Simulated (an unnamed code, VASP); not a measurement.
**Al9C: VASP beside the unnamed code**

```
CELL_PARAMETERS angstrom
2.85354 0.00000 0.00000
-1.42677 2.47124 0.00000
0.00000 0.00000 35.76056
ATOMIC_POSITIONS crystal
Al 0.33333 0.66667 0.11186
Al 0.00000 0.00000 0.17744
Al 0.66667 0.33333 0.24303
Al 0.00000 0.00000 0.30861
Al 0.33333 0.66667 0.37363
Al 0.00000 0.00000 0.43861
Al 0.66667 0.33333 0.50473
Al 0.00000 0.00000 0.57013
Al 0.33333 0.66667 0.63647
C 0.77778 0.22222 0.70722
```

Alike in both runs: task single point; functional PBE; k mesh 9 × 9 × 1; occupations gaussian, width 0.1 eV; collinear spin.

|  | VASP | unnamed code |
| --- | --- | --- |
| version | VASP 6.6.1 | unnamed code |
| potentials or method | VASP PAW PBE potentials, release 64 (Al, C) | scalar-relativistic, plane waves, PAW |
| plane-wave cutoff (eV) | 520 | 420 |
| valence electrons in the cell | 31 | 31 |

|  | VASP | unnamed code | unnamed code less VASP |
| --- | --- | --- | --- |
| gap on the k mesh at the Fermi level (eV) | none | none | - |
| rms of the force components (eV/Å) | 0.363 | 0.364 | +0.0005 |
| net moment per atom (μB) | 0.04 | 0.04 | 0.000 |
| size of the moment on the site where the two differ most (μB) | 0.22 | 0.36 | +0.143 |

Site moments also hang on the region over which each program counts them. Atom by atom the forces differ by 0.001 eV/Å (rms over components). A gap of «none» marks a metal or a gap that the smearing closes.

How long it took:

- unnamed code: 75 s of wall time on 1 thread of an Arm Neoverse V1, started by `dft run input.yaml --threads 1 --pin off --max-ram 3072MiB --backend cpu --events-out ev --progress --plain --runs-dir out`.

Each time is that of a single run on a host shared with other jobs, which can slow it. A time includes anything else that the run computed. The unnamed code was a development build. These times show the scale of the cost.
